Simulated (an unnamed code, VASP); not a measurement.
# BaTiO3 in two plane-wave programs, part 2 of 2

One calculation is typed for both programs; each brings its own data sets. How far apart do they land? Of the first pair: The structure shown is the start of the unnamed-code relaxation below; VASP solves that cell, so the two are compared at the walk's first step.

VASP 6.6.1 and the unnamed code.

So far. Step 4 (Differences): The forces differ by 40 meV/Å r.m.s., which is 81.6 % of the r.m.s. force of 0.049 eV/Å (both taken over all components). Step 5 (unnamed code: relaxation, LDA): This is the run of step 2 again, met here at its other cell.

## (6) VASP: single point, LDA, cell relaxed in part, pair 2

Level of this step: LDA, no spin polarisation; plane waves and PAW (O, Ti_sv, Ba_sv) (VASP).

The same cell, functional (in two slightly different forms) and mesh now go to VASP, with its own data sets.

File INCAR:

```
SYSTEM = BaTiO3
PREC = Accurate
ENCUT = 600
EDIFF = 1E-06
NELM = 120
ISMEAR = 0
SIGMA = 0.01
LREAL = .FALSE.
ALGO = Normal
GGA = CA
NBANDS = 26
LASPH = .TRUE.
LORBIT = 11
LWAVE = .FALSE.
LCHARG = .FALSE.
ISIF = 2
GGA_COMPAT = .FALSE.
EFERMI = MIDGAP
KPAR = 2
```

File POSCAR:

```
BaTiO3
1.0
    3.7698919158      0.0000000000      0.0000000000
    0.0000000000      3.7698919158      0.0000000000
    0.0000000000      0.0000000000      4.2738340699
O Ti Ba
3 1 1
Direct
    0.5000000000      0.5000000000      0.0436651315
    0.5000000000      0.0000000000      0.5267172760
    0.0000000000      0.5000000000      0.5267172760
    0.5000000000      0.5000000000      0.4646007911
    0.0000000000      0.0000000000      0.9812995253
```

File KPOINTS:

```
Automatic mesh
0
Gamma
8 8 8
0 0 0
```

The projector-augmented-wave data sets are O, Ti_sv and Ba_sv (LDA family, release 64).

On the command line:

```sh
> mpirun -np 2 vasp_std
```

Numbers of over 12 decimals in the logs are rounded to 6 here.

Log:

```text
[... set-up lines as in an earlier step ...]
 entering main loop
       N       E                     dE             d eps       ncg     rms          rms(c)
DAV:   1     0.477362485076E+03    0.47736E+03   -0.23180E+04  3900   0.187E+03
DAV:   2    -0.287640069751E+00   -0.47765E+03   -0.46116E+03  4544   0.488E+02
DAV:   3    -0.515692943627E+02   -0.51282E+02   -0.50838E+02  5438   0.151E+02
DAV:   4    -0.538402598689E+02   -0.22710E+01   -0.22669E+01  5792   0.290E+01
[...]
DAV:  14    -0.439121739160E+02    0.34538E-05   -0.37524E-05  5476   0.566E-02    0.130E-02
DAV:  15    -0.439121731187E+02    0.79721E-06   -0.14079E-05  5170   0.304E-02    0.317E-03
DAV:  16    -0.439121729141E+02    0.20467E-06   -0.80814E-07  2394   0.960E-03
   1 F= -.43912173E+02 E0= -.43912173E+02  d E =0.000000E+00
```

OUTCAR, selected parts (step 6):

```text
  Total        5.8426620      5.8426620      0.8588973      0.0000000     -0.0000000      0.0000000
  in kB      154.1153481    154.1153481     22.6556409      0.0000000     -0.0000000      0.0000000
  external PRESSURE =     110.2954457 kB  Pullay stress =       0.0000000 kB

 POSITION                                       TOTAL-FORCE (eV/Angst)
 -----------------------------------------------------------------------------------
      1.88495      1.88495      0.18662         0.000000      0.000000     -0.091572
      1.88495      0.00000      2.25110         0.000000      0.000000     -0.050769
      0.00000      1.88495      2.25110        -0.000000      0.000000     -0.050769
      1.88495      1.88495      1.98563         0.000000     -0.000000      0.103414
      0.00000      0.00000      4.19391         0.000000      0.000000      0.089696
 -----------------------------------------------------------------------------------
    total drift:                                0.000000      0.000000     -0.000516

  FREE ENERGIE OF THE ION-ELECTRON SYSTEM (eV)
  ---------------------------------------------------
  free  energy   TOTEN  =       -43.9121729141 eV

  energy  without entropy=      -43.9121729141  energy(sigma->0) =      -43.91217291

[... 1 part as in an earlier step ...]

[... 2 further parts left out ...]
[key lines of the parts left out:]
E-fermi :   5.2877
```

The run ends at a pressure of 11.03 GPa, with forces up to 0.10 eV/Å.

## (7) Comparison

What differs besides the data sets and the points named for the pairs above, as far as they apply: the cutoff is 420 eV in the unnamed code and 600 eV in VASP; the unnamed code's pressure holds a Pulay correction, VASP's none. Total energies have different zeros and are not compared.

Both answers:

| quantity | unnamed code | VASP | difference |
| --- | --- | --- | --- |
| pressure (GPa) | 8.52 | 11.03 | -2.51 |
| gap on the k mesh (eV) | 1.935 | 1.870 | +0.065 |

Forces (eV/Å; atoms numbered as in POSCAR):

| atom | unnamed code x, y, z | VASP x, y, z |
| --- | --- | --- |
| O1 | 0.000, 0.000, -0.001 | 0.000, 0.000, -0.092 |
| O2 | 0.000, 0.000, 0.000 | 0.000, 0.000, -0.051 |
| O3 | 0.000, 0.000, 0.000 | 0.000, 0.000, -0.051 |
| Ti4 | 0.000, 0.000, 0.001 | 0.000, 0.000, 0.103 |
| Ba5 | 0.000, 0.000, -0.001 | 0.000, 0.000, 0.090 |

The forces differ by 46 meV/Å r.m.s., where the r.m.s. force is 0.000 eV/Å in the unnamed code and 0.046 eV/Å in VASP: the atoms lie near their places of rest in the unnamed code, so a percentage would say little (all taken over all components). A gap on the mesh is an upper bound, since the band edges may lie between its points.

## (8) the unnamed code: relaxation, LDA

This run makes the geometry at which the two programs are then compared. The cell compared in this pair holds 60.49 Å³, against 60.74 Å³ for the pair before.

The structure compared here is the end of the unnamed-code relaxation.

File input.yaml:

```yaml
crystal:
  lattice:
    - [3.8484313308, 0.0, 0.0]
    - [0.0, 3.8484313308, 0.0]
    - [0.0, 0.0, 4.0234955372]
  atoms:
    - { symbol: O, position: [0.5, 0.5, 0.0259402218] }
    - { symbol: O, position: [0.5, 0.0, 0.5173605125] }
    - { symbol: O, position: [0.0, 0.5, 0.5173605125] }
    - { symbol: Ti, position: [0.5, 0.5, 0.4838890316] }
    - { symbol: Ba, position: [0.0, 0.0, -0.0015502784] }
kpoints:
  mp_grid: { grid: [8, 8, 8] }
hamiltonian:
  xc: lda
  pseudopotentials: { kind: paw, paw: { folder: soft_1 }, xc_functional: pbe }
scf:
  occupations: { method: fixed }
output:
  forces: true
  stress: true
  eigenvalues: true
relax:
  adjacent_minimum: "off"
  f_tol: 0.001
  max_steps: 60
  cell: { stress_tol: 0.01, fix: [a, b, gamma] }
```

On the command line:

```sh
> dft run input.yaml --threads 8 --pin off --max-ram 20480MiB --backend cpu --events-out ev --progress --plain --runs-dir out
```

Log:

```text
[...]
Crystal: 5 atoms, lattice volume = 59.590 Å³
Basis set: ecut = 420 eV, 1189 PW (Γ)
Bands: 25, of which v1, the nominal top of the filled ones, is band 20 counted from 1 (19 counted from 0)
Symmetry: 8 space group operations
[...]
k-points: 75 of 512 (time reversal used)
[...]
cell:  # Å, volume = 60.4863 Å³
    - [3.8484313308, 0, 1.125088807792788e-17]
    - [0, 3.8484313308, 0]
    - [1.1762688243593879e-17, 0, 4.084038]
  atoms:
    - { symbol: O, position: [0.500000, 0.500000, 0.030434] }
    - { symbol: O, position: [0.500000, 0, 0.519652] }
    - { symbol: O, position: [4.654773504458325e-19, 0.500000, 0.519652] }
    - { symbol: Ti, position: [0.500000, 0.500000, 0.478363] }
    - { symbol: Ba, position: [-7.21240072068795e-19, 0, -0.00510096] }
[key lines of the parts left out:]
SCF converged after 5 iterations
Free energy (F): -9904.584604 eV
Fermi energy:    10.935465 eV
P = ⅓ Tr σ = 4.6807 GPa (46.807 kbar)
```

Wall time 24 s (8 threads of Arm Neoverse V2, shared host); peak memory 0.54 GiB.

## (9) VASP: single point, LDA, cell relaxed in part, pair 3

The same cell, functional (in two slightly different forms) and mesh now go to VASP, with its own data sets.

INCAR is that of step 6.

File POSCAR:

```
BaTiO3
1.0
    3.8484313308      0.0000000000      0.0000000000
    0.0000000000      3.8484313308      0.0000000000
    0.0000000000      0.0000000000      4.0840377525
O Ti Ba
3 1 1
Direct
    0.5000000000      0.5000000000      0.0304341486
    0.5000000000      0.0000000000      0.5196520686
    0.0000000000      0.5000000000      0.5196520686
    0.5000000000      0.5000000000      0.4783626746
    0.0000000000      0.0000000000      0.9948990395
```

KPOINTS is that of step 6.

On the command line:

```sh
> mpirun -np 2 vasp_std
```

Log:

```text
[... set-up lines as in an earlier step ...]
 entering main loop
       N       E                     dE             d eps       ncg     rms          rms(c)
DAV:   1     0.479206465915E+03    0.47921E+03   -0.23202E+04  3900   0.188E+03
DAV:   2    -0.890693769153E+00   -0.48010E+03   -0.46396E+03  4550   0.491E+02
DAV:   3    -0.518849436795E+02   -0.50994E+02   -0.49912E+02  5494   0.151E+02
DAV:   4    -0.542065131375E+02   -0.23216E+01   -0.23178E+01  5772   0.290E+01
[...]
DAV:  14    -0.440881267068E+02    0.59120E-05   -0.56830E-05  5872   0.742E-02    0.161E-02
DAV:  15    -0.440881246011E+02    0.21057E-05   -0.19184E-05  5248   0.413E-02    0.312E-03
DAV:  16    -0.440881244614E+02    0.13971E-06   -0.15703E-06  3176   0.138E-02
   1 F= -.44088124E+02 E0= -.44088124E+02  d E =0.000000E+00
```

From OUTCAR (step 9):

```text
  Total        3.5858608      3.5858608      0.8712847      0.0000000      0.0000000      0.0000000
  in kB       94.9831956     94.9831956     23.0788115      0.0000000      0.0000000      0.0000000
  external PRESSURE =      71.0150676 kB  Pullay stress =       0.0000000 kB

 POSITION                                       TOTAL-FORCE (eV/Angst)
 -----------------------------------------------------------------------------------
      1.92422      1.92422      0.12429        -0.000000     -0.000000     -0.085566
      1.92422      0.00000      2.12228        -0.000000      0.000000     -0.028787
      0.00000      1.92422      2.12228        -0.000000      0.000000     -0.028787
      1.92422      1.92422      1.95365        -0.000000     -0.000000      0.088468
      0.00000      0.00000      4.06321         0.000000      0.000000      0.054672
 -----------------------------------------------------------------------------------
    total drift:                                0.000000     -0.000000      0.000087

  FREE ENERGIE OF THE ION-ELECTRON SYSTEM (eV)
  ---------------------------------------------------
  free  energy   TOTEN  =       -44.0881244614 eV

  energy  without entropy=      -44.0881244614  energy(sigma->0) =      -44.08812446

[... 1 part as in an earlier step ...]

[... 2 further parts left out ...]
[key lines of the parts left out:]
E-fermi :   5.0929
```

The run ends at a pressure of 7.10 GPa, with forces up to 0.088 eV/Å.

## (10) Comparison

The two programs side by side:

| quantity | unnamed code | VASP | difference |
| --- | --- | --- | --- |
| pressure (GPa) | 4.68 | 7.10 | -2.42 |
| gap on the k mesh (eV) | 1.895 | 1.822 | +0.073 |

Forces (eV/Å; atoms numbered as in POSCAR):

| atom | unnamed code x, y, z | VASP x, y, z |
| --- | --- | --- |
| O1 | 0.000, 0.000, 0.000 | 0.000, 0.000, -0.086 |
| O2 | 0.000, 0.000, 0.000 | 0.000, 0.000, -0.029 |
| O3 | 0.000, 0.000, 0.000 | 0.000, 0.000, -0.029 |
| Ti4 | 0.000, 0.000, 0.000 | 0.000, 0.000, 0.088 |
| Ba5 | 0.000, 0.000, 0.000 | 0.000, 0.000, 0.055 |

The forces differ by 36 meV/Å r.m.s., where the r.m.s. force is 0.000 eV/Å in the unnamed code and 0.036 eV/Å in VASP: the atoms lie near their places of rest in the unnamed code, so a percentage would say little (all taken over all components). A gap on the mesh is an upper bound, since the band edges may lie between its points.

## (11) Outcome

* r.m.s. force difference (single point, LDA, start cell, pair 1): 40 meV/Å
* r.m.s. force difference (single point, LDA, cell relaxed in part, pair 2): 46 meV/Å
* difference in pressure (single point, LDA, cell relaxed in part, pair 2): -2.5 GPa
* difference in gap on the k mesh (single point, LDA, cell relaxed in part, pair 2): 0.065 eV
* r.m.s. force difference (single point, LDA, cell relaxed in part, pair 3): 36 meV/Å
* difference in pressure (single point, LDA, cell relaxed in part, pair 3): -2.4 GPa
* difference in gap on the k mesh (single point, LDA, cell relaxed in part, pair 3): 0.073 eV

**Reading.** The r.m.s. force difference is 46 meV/Å (single point, LDA, cell relaxed in part, pair 2), beyond the 12 meV/Å picked in this series as the mark of a large difference. What causes the difference of the single point, LDA, start cell, pair 1 pair stays open here. By the marks of this series, far apart in the single point, LDA, cell relaxed in part, pair 2 pair: the r.m.s. force difference, 46 meV/Å and the difference in pressure, -2.5 GPa. What causes the difference of the single point, LDA, cell relaxed in part, pair 2 pair stays open here. By the marks of this series, far apart in the single point, LDA, cell relaxed in part, pair 3 pair: the r.m.s. force difference, 36 meV/Å and the difference in pressure, -2.4 GPa. What causes the difference of the single point, LDA, cell relaxed in part, pair 3 pair stays open here. 1 further pair of this series is not shown here. Such differences can come from data sets, numerical settings and the points named under the comparisons, not from the functional's error against experiment.

[Lines on the potential files, build, host, timing and source positions are cut from VASP's logs without a mark.]

[Logs are printed without paths, hosts, clocks, repeated set-up lines and the standing remarks that a program may print on its own settings, such as how far it seeks lower states.]

[Hosts, paths, dates, database ids (printed as entryN), source tags and the programs' standing remarks are cut or masked in the printed files.]

[VASP runs that did not converge can be left out without a line of their own.]
